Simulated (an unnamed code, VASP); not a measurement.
**LaI (P6_3/mmc): VASP beside the unnamed code**

Aim: how closely do two programs agree when they are given the same cell, functional and k mesh? The cell is taken from a series of runs on this material, whose earlier steps may have relaxed, scaled, displaced or heated it; both programs get it as it stands.

Calculated with the unnamed code; plane waves, with VASP 6.6.1 beside it; PBE.

## Step 1: Starting point

Symmetry: P6_3/mmc, No. 194, hexagonal system. Conventional cell: a = 3.979 Å, b = 3.979 Å, c = 9.774 Å, α = 90.00°, β = 90.00°, γ = 120.00°. Nearest to La lie 6 I at 3.35 Å. Nearest to I lie 6 La at 3.35 Å. Farther neighbours and most contacts between anions are not listed.

## Step 2: VASP: relaxation of cell and atoms, PBE

The relaxed volume is the usual yardstick between codes: in a stiff, nearly cubic crystal its relative difference is about their pressure difference at one cell divided by the bulk modulus.

Lines of VASP's logs that name or quote its potential files are left out.

Input file INCAR:

```
SYSTEM = LaI
PREC = Accurate
ENCUT = 500
EDIFF = 1E-07
NELM = 200
ISMEAR = -1
SIGMA = 0.05
LREAL = .FALSE.
ALGO = Normal
GGA = PE
NBANDS = 24
LASPH = .TRUE.
LORBIT = 11
LWAVE = .FALSE.
LCHARG = .FALSE.
ISIF = 3
IBRION = 2
NSW = 80
EDIFFG = -0.005
GGA_COMPAT = .FALSE.
NELMIN = 4
LMAXMIX = 6
```

Input file POSCAR:

```
LaI
1.0
    3.9791040000      0.0000000000      0.0000000000
   -1.9895520000      3.4460050000      0.0000000000
    0.0000000000      0.0000000000      9.7742550000
La I
2 2
Direct
    0.0000000000      0.0000000000      0.5000000512
    0.0000000000      0.0000000000      0.0000000000
    0.6666666183      0.3333332366      0.7500000767
    0.3333333817      0.6666667634      0.2500000256
```

Input file KPOINTS:

```
Automatic mesh
0
Gamma
11 11 4
0 0 0
```

The projector-augmented-wave data sets are La and I (PBE family, release 64).

Command:

```console
> mpirun -np 1 vasp_std
```

Numbers of over 12 decimals in the logs are rounded to 6 here.

The program printed:

```text
[banner, memory and clock lines left out]
running    1 mpi-ranks, on    1 nodes
 distrk:  each k-point on    1 cores,    1 groups
 distr:  one band on    1 cores,    1 groups

 POSCAR found type information on POSCAR LaI
 POSCAR found :  2 types and       4 ions
 LDA part: xc-table for (Slater+PW92), standard interpolation
 POSCAR, INCAR and KPOINTS ok, starting setup
 FFT: planning ... GRIDC
 FFT: planning ... GRID_SOFT
 FFT: planning ... GRID
 WAVECAR not read
 entering main loop
       N       E                     dE             d eps       ncg     rms          rms(c)
DAV:   1     0.374693385527E+03    0.37469E+03   -0.12761E+04  2304   0.182E+03
DAV:   2     0.428857273124E+02   -0.33181E+03   -0.32526E+03  3480   0.310E+02
DAV:   3    -0.978431596592E+01   -0.52670E+02   -0.52170E+02  3448   0.161E+02
DAV:   4    -0.167904271213E+02   -0.70061E+01   -0.65426E+01  4296   0.404E+01
DAV:   5    -0.175731166383E+02   -0.78269E+00   -0.77537E+00  3776   0.160E+01    0.580E+00
DAV:   6    -0.171724481273E+02    0.40067E+00   -0.31105E+00  4528   0.121E+01    0.317E+00
DAV:   7    -0.171372191642E+02    0.35229E-01   -0.40387E-01  3776   0.393E+00    0.126E+00
DAV:   8    -0.171403917877E+02   -0.31726E-02   -0.86821E-02  4472   0.262E+00    0.316E-01
DAV:   9    -0.171404949612E+02   -0.10317E-03   -0.36072E-03  3640   0.489E-01    0.107E-01
DAV:  10    -0.171405712849E+02   -0.76324E-04   -0.93909E-04  4120   0.287E-01    0.350E-02
DAV:  11    -0.171405921747E+02   -0.20890E-04   -0.66068E-05  3720   0.639E-02    0.997E-03
DAV:  12    -0.171405928305E+02   -0.65576E-06   -0.98829E-06  4376   0.259E-02    0.197E-03
DAV:  13    -0.171405933644E+02   -0.53388E-06   -0.90379E-07  3336   0.613E-03    0.630E-04
DAV:  14    -0.171405935767E+02   -0.21237E-06   -0.98387E-08  2296   0.354E-03    0.235E-04
DAV:  15    -0.171405935994E+02   -0.22618E-07   -0.24851E-08  2304   0.275E-03
   1 F= -.17140594E+02 E0= -.17132240E+02  d E =-.171406E+02
[...]
2 F= -.17142428E+02 E0= -.17134114E+02  d E =-.183488E-02
[...]
3 F= -.17142488E+02 E0= -.17134169E+02  d E =-.189459E-02
[...]
4 F= -.17142647E+02 E0= -.17134267E+02  d E =-.158956E-03
 trial-energy change:   -0.000159  1 .order   -0.000159   -0.000201   -0.000117
 step:   2.3262(harm=  2.3262)  dis= 0.00000  next Energy=   -17.142729 (dE=-0.241E-03)
 bond charge predicted
       N       E                     dE             d eps       ncg     rms          rms(c)
DAV:   1    -0.171432429861E+02   -0.59578E-03   -0.48851E-02  4120   0.360E+00    0.119E-01
DAV:   2    -0.171429083279E+02    0.33466E-03   -0.18731E-03  3808   0.370E-01    0.675E-02
DAV:   3    -0.171427319622E+02    0.17637E-03   -0.78336E-04  4240   0.286E-01    0.220E-02
DAV:   4    -0.171427296272E+02    0.23350E-05   -0.47885E-05  4096   0.612E-02    0.131E-02
DAV:   5    -0.171427288155E+02    0.81176E-06   -0.59069E-06  4240   0.193E-02    0.285E-03
DAV:   6    -0.171427287284E+02    0.87016E-07   -0.67600E-07  2824   0.658E-03
   5 F= -.17142729E+02 E0= -.17134272E+02  d E =-.240542E-03
 curvature:  -1.21 expect dE=-0.209E-07 dE for cont linesearch -0.243E-09
 trial: gam=-0.00266 g(F)=  0.245E-40 g(S)=  0.172E-07 ort = 0.208E-06 (trialstep = 0.124E+01)
 search vector abs. value=  0.178E-07
 reached required accuracy - stopping structural energy minimisation
```

Parts of OUTCAR (step 2):

```text
ion  position               nearest neighbor table
   1  0.000  0.000  0.500-   3 3.35   3 3.35   4 3.35   4 3.35   3 3.35   4 3.35
   2  0.000  0.000  0.000-   3 3.35   3 3.35   3 3.35   4 3.35   4 3.35   4 3.35
   3  0.667  0.333  0.750-   2 3.35   2 3.35   2 3.35   1 3.35   1 3.35   1 3.35
   4  0.333  0.667  0.250-   1 3.35   1 3.35   2 3.35   2 3.35   1 3.35   2 3.35

  LATTYP: Found a hexagonal cell.
 ALAT       =     3.9791040000
 C/A-ratio  =     2.4563959625

 Subroutine GETGRP returns: Found 24 space group operations
 (whereof 12 operations were pure point group operations)

The static configuration has the point symmetry D_3d.
 The point group associated with its full space group is D_6h.

 Found     48 irreducible k-points:

   k-points           NKPTS =     48   k-points in BZ     NKDIM =     48   number of bands    NBANDS=     24

   dimension x,y,z NGX =    30 NGY =   30 NGZ =   72
   dimension x,y,z NGXF=    60 NGYF=   60 NGZF=  144

   ENCUT  =  500.0 eV  36.75 Ry    6.06 a.u.   7.25  7.25 17.82*2*pi/ulx,y,z

   NELECT =      36.0000    total number of electrons

 k-points in reciprocal lattice and weights: Automatic mesh
   0.00000000  0.00000000  0.00000000       0.002
   0.09090909  0.00000000  0.00000000       0.012
   0.18181818  0.00000000  0.00000000       0.012
   0.27272727  0.00000000  0.00000000       0.012
   0.36363636  0.00000000  0.00000000       0.012
   0.45454545 -0.00000000  0.00000000       0.012
   0.09090909  0.09090909  0.00000000       0.012
   0.18181818  0.09090909  0.00000000       0.025
   0.27272727  0.09090909  0.00000000       0.025
[...]
0.27272727  0.27272727  0.50000000       0.012
   0.36363636  0.27272727  0.50000000       0.012

 average (electrostatic) potential at core
       1 -96.2318       2 -96.2318       3 -89.3191       4 -89.3190

 E-fermi :   8.7597

 k-point     1 :       0.0000    0.0000    0.0000
  band No.  band energies     occupation
    ...
     14       5.1228      2.00000
     15       5.5413      2.00000
     16       5.5413      2.00000
     17       6.7760      2.00000
     18       8.6771      1.67821
     19       9.4120      0.00000
     20       9.4393      0.00000
     21       9.4393      0.00000
     22       9.7347      0.00000
     23       9.7649      0.00000
    ...

 k-point     2 :       0.0909    0.0000    0.0000
  band No.  band energies     occupation
    ...
     14       5.0717      2.00000
     15       5.1175      2.00000
     16       5.4613      2.00000
     17       6.9454      2.00000
     18       8.7613      0.98442
     19       9.2344      0.00015
     20       9.3431      0.00002
     21       9.5285      0.00000
     22       9.6093      0.00000
     23       9.8792      0.00000
    ...

 k-point     3 :       0.1818    0.0000    0.0000
  band No.  band energies     occupation
    ...
     14       4.3451      2.00000
     15       4.9159      2.00000
     16       5.2882      2.00000
     17       7.3614      2.00000
     18       8.7065      1.48677
     19       9.0408      0.00721
     20       9.1704      0.00054
     21       9.6124      0.00000
     22       9.7134      0.00000
     23       9.8449      0.00000
    ...

  Total        0.0006801      0.0006801      0.0007106      0.0000000     -0.0000000      0.0000000
  in kB        0.0082068      0.0082068      0.0085737      0.0000000     -0.0000000      0.0000000
  external PRESSURE =       0.0083291 kB  Pullay stress =       0.0000000 kB

  energy-cutoff  :      500.00
  volume of cell :      132.78
      direct lattice vectors                 reciprocal lattice vectors
     3.976194344  0.000000000  0.000000000     0.251496761  0.145201729  0.000000000
    -1.988097172  3.443485165  0.000000000    -0.000000000  0.290403458  0.000000000
     0.000000000 -0.000000000  9.697816277    -0.000000000 -0.000000000  0.103115998

 POSITION                                       TOTAL-FORCE (eV/Angst)
 -----------------------------------------------------------------------------------
      0.00000     -0.00000      4.84891        -0.000000     -0.000000      0.000000
      0.00000     -0.00000      0.00000        -0.000000     -0.000000      0.000000
      1.98810      1.14783      7.27336         0.000000     -0.000000     -0.000000
      0.00000      2.29566      2.42445        -0.000000      0.000000     -0.000000
 -----------------------------------------------------------------------------------
    total drift:                                0.000000      0.000000     -0.001074

  FREE ENERGIE OF THE ION-ELECTRON SYSTEM (eV)
  ---------------------------------------------------
  free  energy   TOTEN  =       -17.1427287284 eV

  energy  without entropy=      -17.1258143644  energy(sigma->0) =      -17.13427155

 reached required accuracy - stopping structural energy minimisation

 total charge
# of ion       s       p       d       f       tot
--------------------------------------------------
    1        2.010   5.603   0.833   0.118   8.565
    2        2.010   5.603   0.833   0.118   8.565
    3        1.497   2.791   0.047   0.000   4.335
    4        1.497   2.791   0.047   0.000   4.335
--------------------------------------------------
tot          7.013  16.789   1.761   0.237  25.799

[... 3 further parts left out ...]
```

CONTCAR:

```
LaI
   1.00000000000000
     3.9761943444098020    0.0000000000000000    0.0000000000000000
    -1.9880971722049010    3.4434851646724431    0.0000000000000000
     0.0000000000000000   -0.0000000000000000    9.6978162768418859
  La              I
     2     2
Direct
     0.0000000000000000    0.0000000000000000    0.5000000511999971
     0.0000000000000000    0.0000000000000000    0.0000000000000000
     0.6666666182999990    0.3333332365999979    0.7500000766999975
     0.3333333817000010    0.6666667634000021    0.2500000256000021
```

## Step 3: unnamed code: relaxation of cell and atoms, PBE

The unnamed code runs on its default PAW (the set named soft_2) files.

The same cell, functional, mesh and smearing now go to the unnamed code.

Input file input.yaml:

```yaml
crystal:
  lattice:
    - [3.9791036, 0.0, 0.0]
    - [-1.9895518, 3.4460048, 0.0]
    - [0.0, 0.0, 9.7742554]
  atoms:
    - { symbol: La, position: [0.0, 0.0, 0.5] }
    - { symbol: La, position: [0.0, 0.0, 0.0] }
    - { symbol: I, position: [0.66666667, 0.33333333, 0.75] }
    - { symbol: I, position: [0.33333333, 0.66666667, 0.25] }
basis:
  ecutwfc: 420
  xc_grid: 2
hamiltonian:
  xc: pbe
kpoints:
  mp_grid: { grid: [11, 11, 4] }
scf:
  occupations: { method: fermi_dirac, width: 0.05 }
  max_iter: 150
output:
  forces: true
  stress: true
relax:
  f_tol: 0.01
  max_steps: 60
  cell: {}
checkpoint:
  write: "../pbe.run"
  compress: false
  write_wavefunctions: false
  write_every: 100000
```

Command:

```console
> dft run input.yaml --threads 1 --pin off --max-ram 2355MiB --backend cpu --events-out ev --progress --plain --runs-dir out
```

The program printed:

```text
Engine: dft, x86_64-unknown-linux-gnu
Pseudopotentials: kind: paw
Pseudopotential: La, paw, valence charge 11, recommended cutoff 420 eV (normal), La.paw
Pseudopotential: I, paw, valence charge 17, recommended cutoff 420 eV (normal), I.paw
Functional definition: PBE
  parameter kappa = 0.804
  parameter beta = 0.066725
  exchange = pbe_x(kappa = kappa, mu = beta*pi^2/3)
  correlation = pbe_c(beta = beta)
Crystal: 4 atoms, lattice volume = 134.025 Å³
Basis set: ecut = 420 eV, 2649 PW (Γ), exchange–correlation on 54×54×144 points (8 copies of the dense FFT grid, shifted against one another)
Bands: 34, of which v1, the nominal top of the filled ones, is band 28 counted from 1 (27 counted from 0)
Symmetry: 24 space group operations
Space group: P63/mmc (ITA 194), of the structure as read, at distance tolerance 5.1e-5 Å
k-points: 48 of 484
Non-local potential: La, projectors of the file, l = 0: 3, l = 1: 2, l = 2: 2, l = 3: 3
Non-local potential: I, projectors of the file, l = 0: 2, l = 1: 2, l = 2: 2, l = 3: 2
PAW form: soft (Blöchl's): semilocal exchange-correlation on the pseudo side does not see the compensation charge
PAW one-centre angular grid: La, 590 points (default); XC on 64 Gauss nodes
PAW one-centre angular grid: I, 590 points (default); XC on 64 Gauss nodes
Initial density: superposition of atomic densities (neutral atoms: chi_scale 0, normalization atom), corrected by the library's trained network
Initial wavefunctions: pseudopotential atomic-orbital guess
Functional: x = pbe(κ = 0.804, μ = 0.219515), c = pbe(β = 0.066725)
SCF iter   1: F=—  HF=-27530.332313 eV  |F-HF|=—  |Δ(HF+E_count)|=         —  Δρ=2.71e-3  dr2=1.35e-2  ethr=1.77e-3  ⟨swp⟩=9.9  Hψ=8421  notcnv=0
preconditioner: auto → Kerker (q_TF=auto, 2.359 Å⁻¹)  [metal: Δε(μ)=0.058 eV  Ē_g=11.122 eV  σ=0.050 eV  W_gap=0.27  n_scr=36 (ndim 8)  ℏωp=18.1 eV  f_vac=0.000  D(μ)=1.93/eV (n_scr^D=4)]
SCF iter   2: F=—  HF=-27530.328782 eV  |F-HF|=—  |Δ(HF+E_count)|=   3.53e-3  Δρ=1.54e-3  dr2=4.13e-3  ethr=2.41e-5  ⟨swp⟩=4.0  Hψ=3600  notcnv=0
SCF iter   3: F=—  HF=-27530.329251 eV  |F-HF|=—  |Δ(HF+E_count)|=   4.69e-4  Δρ=4.59e-4  dr2=4.13e-4  ethr=7.38e-6  ⟨swp⟩=2.4  Hψ=2260  notcnv=0
SCF iter   4: F=—  HF=-27530.329277 eV  |F-HF|=—  |Δ(HF+E_count)|=   2.57e-5  Δρ=1.33e-4  dr2=4.29e-5  ethr=7.37e-7  ⟨swp⟩=2.9  Hψ=3300  notcnv=0
SCF iter   5: F=—  HF=-27530.329256 eV  |F-HF|=—  |Δ(HF+E_count)|=   2.02e-5  Δρ=5.29e-5  dr2=6.41e-6  ethr=7.66e-8  ⟨swp⟩=2.4  Hψ=2269  notcnv=0
SCF iter   6: F=—  HF=-27530.329257 eV  |F-HF|=—  |Δ(HF+E_count)|=   1.14e-6  Δρ=1.02e-5  dr2=1.70e-7  ethr=1.14e-8  ⟨swp⟩=2.0  Hψ=2133  notcnv=0
SCF iter   7: F=-27530.329258 eV  HF=-27530.329258 eV  |F-HF|=1.44e-8  |Δ(HF+E_count)|=   1.53e-7  Δρ=3.51e-6  dr2=2.15e-8  ethr=1.79e-10  ⟨swp⟩=6.1  Hψ=6728  notcnv=0
SCF 1 converged in 7 iterations: F = -27530.329258 eV  dr2 = 2.15e-8
  greatest PAW one-centre occupation: 0.999 electrons in one spin orbital (limit 2), on the I atom at site 3 (counted from 0), in its partial waves of l = 2
relax step   1: F+E_penalty+E_count = -27530.32925766 eV  Δ(F+E_penalty+E_count) = +0.000e0 eV  max|allowed force component| = 2.486e-17 eV/Å  Δτ_max = 0.0000 Å  P = -0.317 GPa  Ω = 134.025 Å³  (7 SCF iters, dr2 threshold 1.00e-7 eV, accepted)
[...]
relax step   2: F+E_penalty+E_count = -27530.33072427 eV  Δ(F+E_penalty+E_count) = -1.467e-3 eV  max|allowed force component| = 6.361e-18 eV/Å  Δτ_max = 0.0000 Å  P = +0.058 GPa  Ω = 132.833 Å³  energy of the carried Pulay correction = +8.645e-5 eV  (5 SCF iters, dr2 threshold 4.00e-7 eV, accepted)
[...]
relax step   3: F+E_penalty+E_count = -27530.33078221 eV  Δ(F+E_penalty+E_count) = -5.794e-5 eV  max|allowed force component| = 2.024e-17 eV/Å  Δτ_max = 0.0000 Å  P = +0.009 GPa  Ω = 132.993 Å³  energy of the carried Pulay correction = +7.473e-5 eV  (5 SCF iters, dr2 threshold 1.75e-8 eV, accepted)
[...]
relax step   4: F+E_penalty+E_count = -27530.33070372 eV  Δ(F+E_penalty+E_count) = +7.849e-5 eV  max|allowed force component| = 2.313e-17 eV/Å  Δτ_max = 0.0000 Å  P = +0.009 GPa  Ω = 132.993 Å³  stress off target by 1.93e-2 GPa  SCF on the basis re-selected at this cell (its energy is not comparable with the rows above)  (5 SCF iters)
basis re-selected at this cell: Δ(F+E_penalty+E_count) = +7.849e-5 eV, ΔP = +0.000 GPa vs the last step (what re-selecting the basis moved, of the pressure what is left beyond the Pulay correction that the steps carried, after the strain that the cell walked since its last selection, with what the two solves' SCF thresholds leave and, on support functions, any second-order correction that the steps lacked; it is no m [...]
SCF converged after 5 iterations
Free energy (F): -27530.330704 eV
Harris-Foulkes:  -27530.330704 eV  (|F-HF|=2.55e-11)
Internal energy: -27530.313333 eV  (E = F + TS)
E sigma→0 (E₀):  -27530.322019 eV
Entropy (-TS):   -0.017370 eV (-4.343 meV/atom)
Fermi energy:    11.987466 eV
--- Per-component energies (eV) ---
  E_band       = -731.177256
  E_kinetic    = 764.552149
  E_local      = -4302.541314  (includes V_loc(G=0)·N_el)
  E_nonlocal   = 10.099984
  E_hartree    = 2156.456423
  E_xc         = -535.641387
  E_vxc        = -553.836175  (∫ρ·V_xc dr)
  E_paw        = -20466.738258  (= ΣΔE_a)
  E_vpaw       = -962.364728  (= ΣTr[D̂ρ^β])
  E_aug_tail   = 0.000001  (compensation charges beyond the density's cutoff)
  E_ewald      = -5156.500932
  E_smearing   = -0.017370  (= −TS)
  E_closure    = -0.000000  (closes the sum)
  Σ components = -27530.330704   (vs F -27530.330704, Δ=0.00e0)
--- Forces (eV/Å), atoms counted from 1 ---
  atom   1  La     0.00000000    -0.00000000     0.00000000
  atom   2  La     0.00000000    -0.00000000    -0.00000000
  atom   3  I     -0.00000000    -0.00000000     0.00000000
  atom   4  I      0.00000000     0.00000000     0.00000000
  max |Σ_I F_I| component: 2.31e-18 eV/Å
--- Stress (GPa, compression-positive) ---
        0.019316       0.000000       0.000000
        0.000000       0.019316       0.000000
        0.000000       0.000000      -0.011660
  P = ⅓ Tr σ = 0.0090 GPa (0.090 kbar)
--- Relaxed structure (3 steps of the walk, 3 accepted, 1 SCFs on fresh bases) ---
  F+E_penalty+E_count = -27530.33070372 eV   max|allowed force component| = 2.313e-17 eV/Å   (the final SCF, on the basis selected at the relaxed cell)
  cell:  # Å, volume = 132.9926 Å³
    - [3.976130, 0.0, 0.0]
    - [-1.988065, 3.443429, 0.0]
    - [0.0, 0.0, 9.713498]
  atoms:
    - { symbol: La, position: [0, 0, 0.500000] }
    - { symbol: La, position: [0, 0, 0.0] }
    - { symbol: I, position: [0.666667, 0.333333, 0.75] }
    - { symbol: I, position: [0.333333, 0.666667, 0.250000] }
```

Wall time 53 s (1 thread of AMD EPYC 7R13 (Zen 3), shared host); peak memory 0.57 GiB.

## Step 4: Comparison

Known differences besides the potentials themselves: the data sets hold 56 valence electrons in the unnamed code (on its default PAW (the set named soft_2) files) and 36 in VASP; the cutoff is 420 eV in the unnamed code and 500 eV in VASP; the unnamed code adds a Pulay correction to the stress that steers its cell, VASP none. Total energies have different zeros and are not compared.

The two programs side by side:

| quantity | unnamed code | VASP | difference |
| --- | --- | --- | --- |
| volume (Å³) | 132.99 | 132.78 | +0.16 % |
| edge a after relaxation, in the typed setting (Å) | 3.976 | 3.976 | +0.00 % |
| edge c after relaxation, in the typed setting (Å) | 9.713 | 9.698 | +0.16 % |

## Step 5: Outcome

| Item | Value |
| --- | --- |
| difference in edge c after relaxation, in the typed setting (relaxation of cell and atoms, PBE) | 0.16 % |

In words: The difference in edge c after relaxation, in the typed setting is 0.16 % (relaxation of cell and atoms, PBE), within the 1.2 % picked in this series as the mark of a large difference, as far as the stopping tolerances let one tell. The data sets hold unlike numbers of valence electrons (56 in the unnamed code and 36 in VASP), so part of the differences may come from the potentials. Such differences can come from data sets, numerical settings and the points named under the comparisons, not from the functional's error against experiment.

[Lines on the potential files, build, host, timing and source positions are cut from VASP's logs without a mark.]

[Logs are printed without paths, hosts, clocks, repeated set-up lines and the standing remarks that a program may print on its own settings, such as how far it seeks lower states.]

[Hosts, paths, dates, database ids (printed as entryN), source tags and the programs' standing remarks are cut or masked in the printed files.]

[VASP runs that did not converge can be left out without a line of their own.]
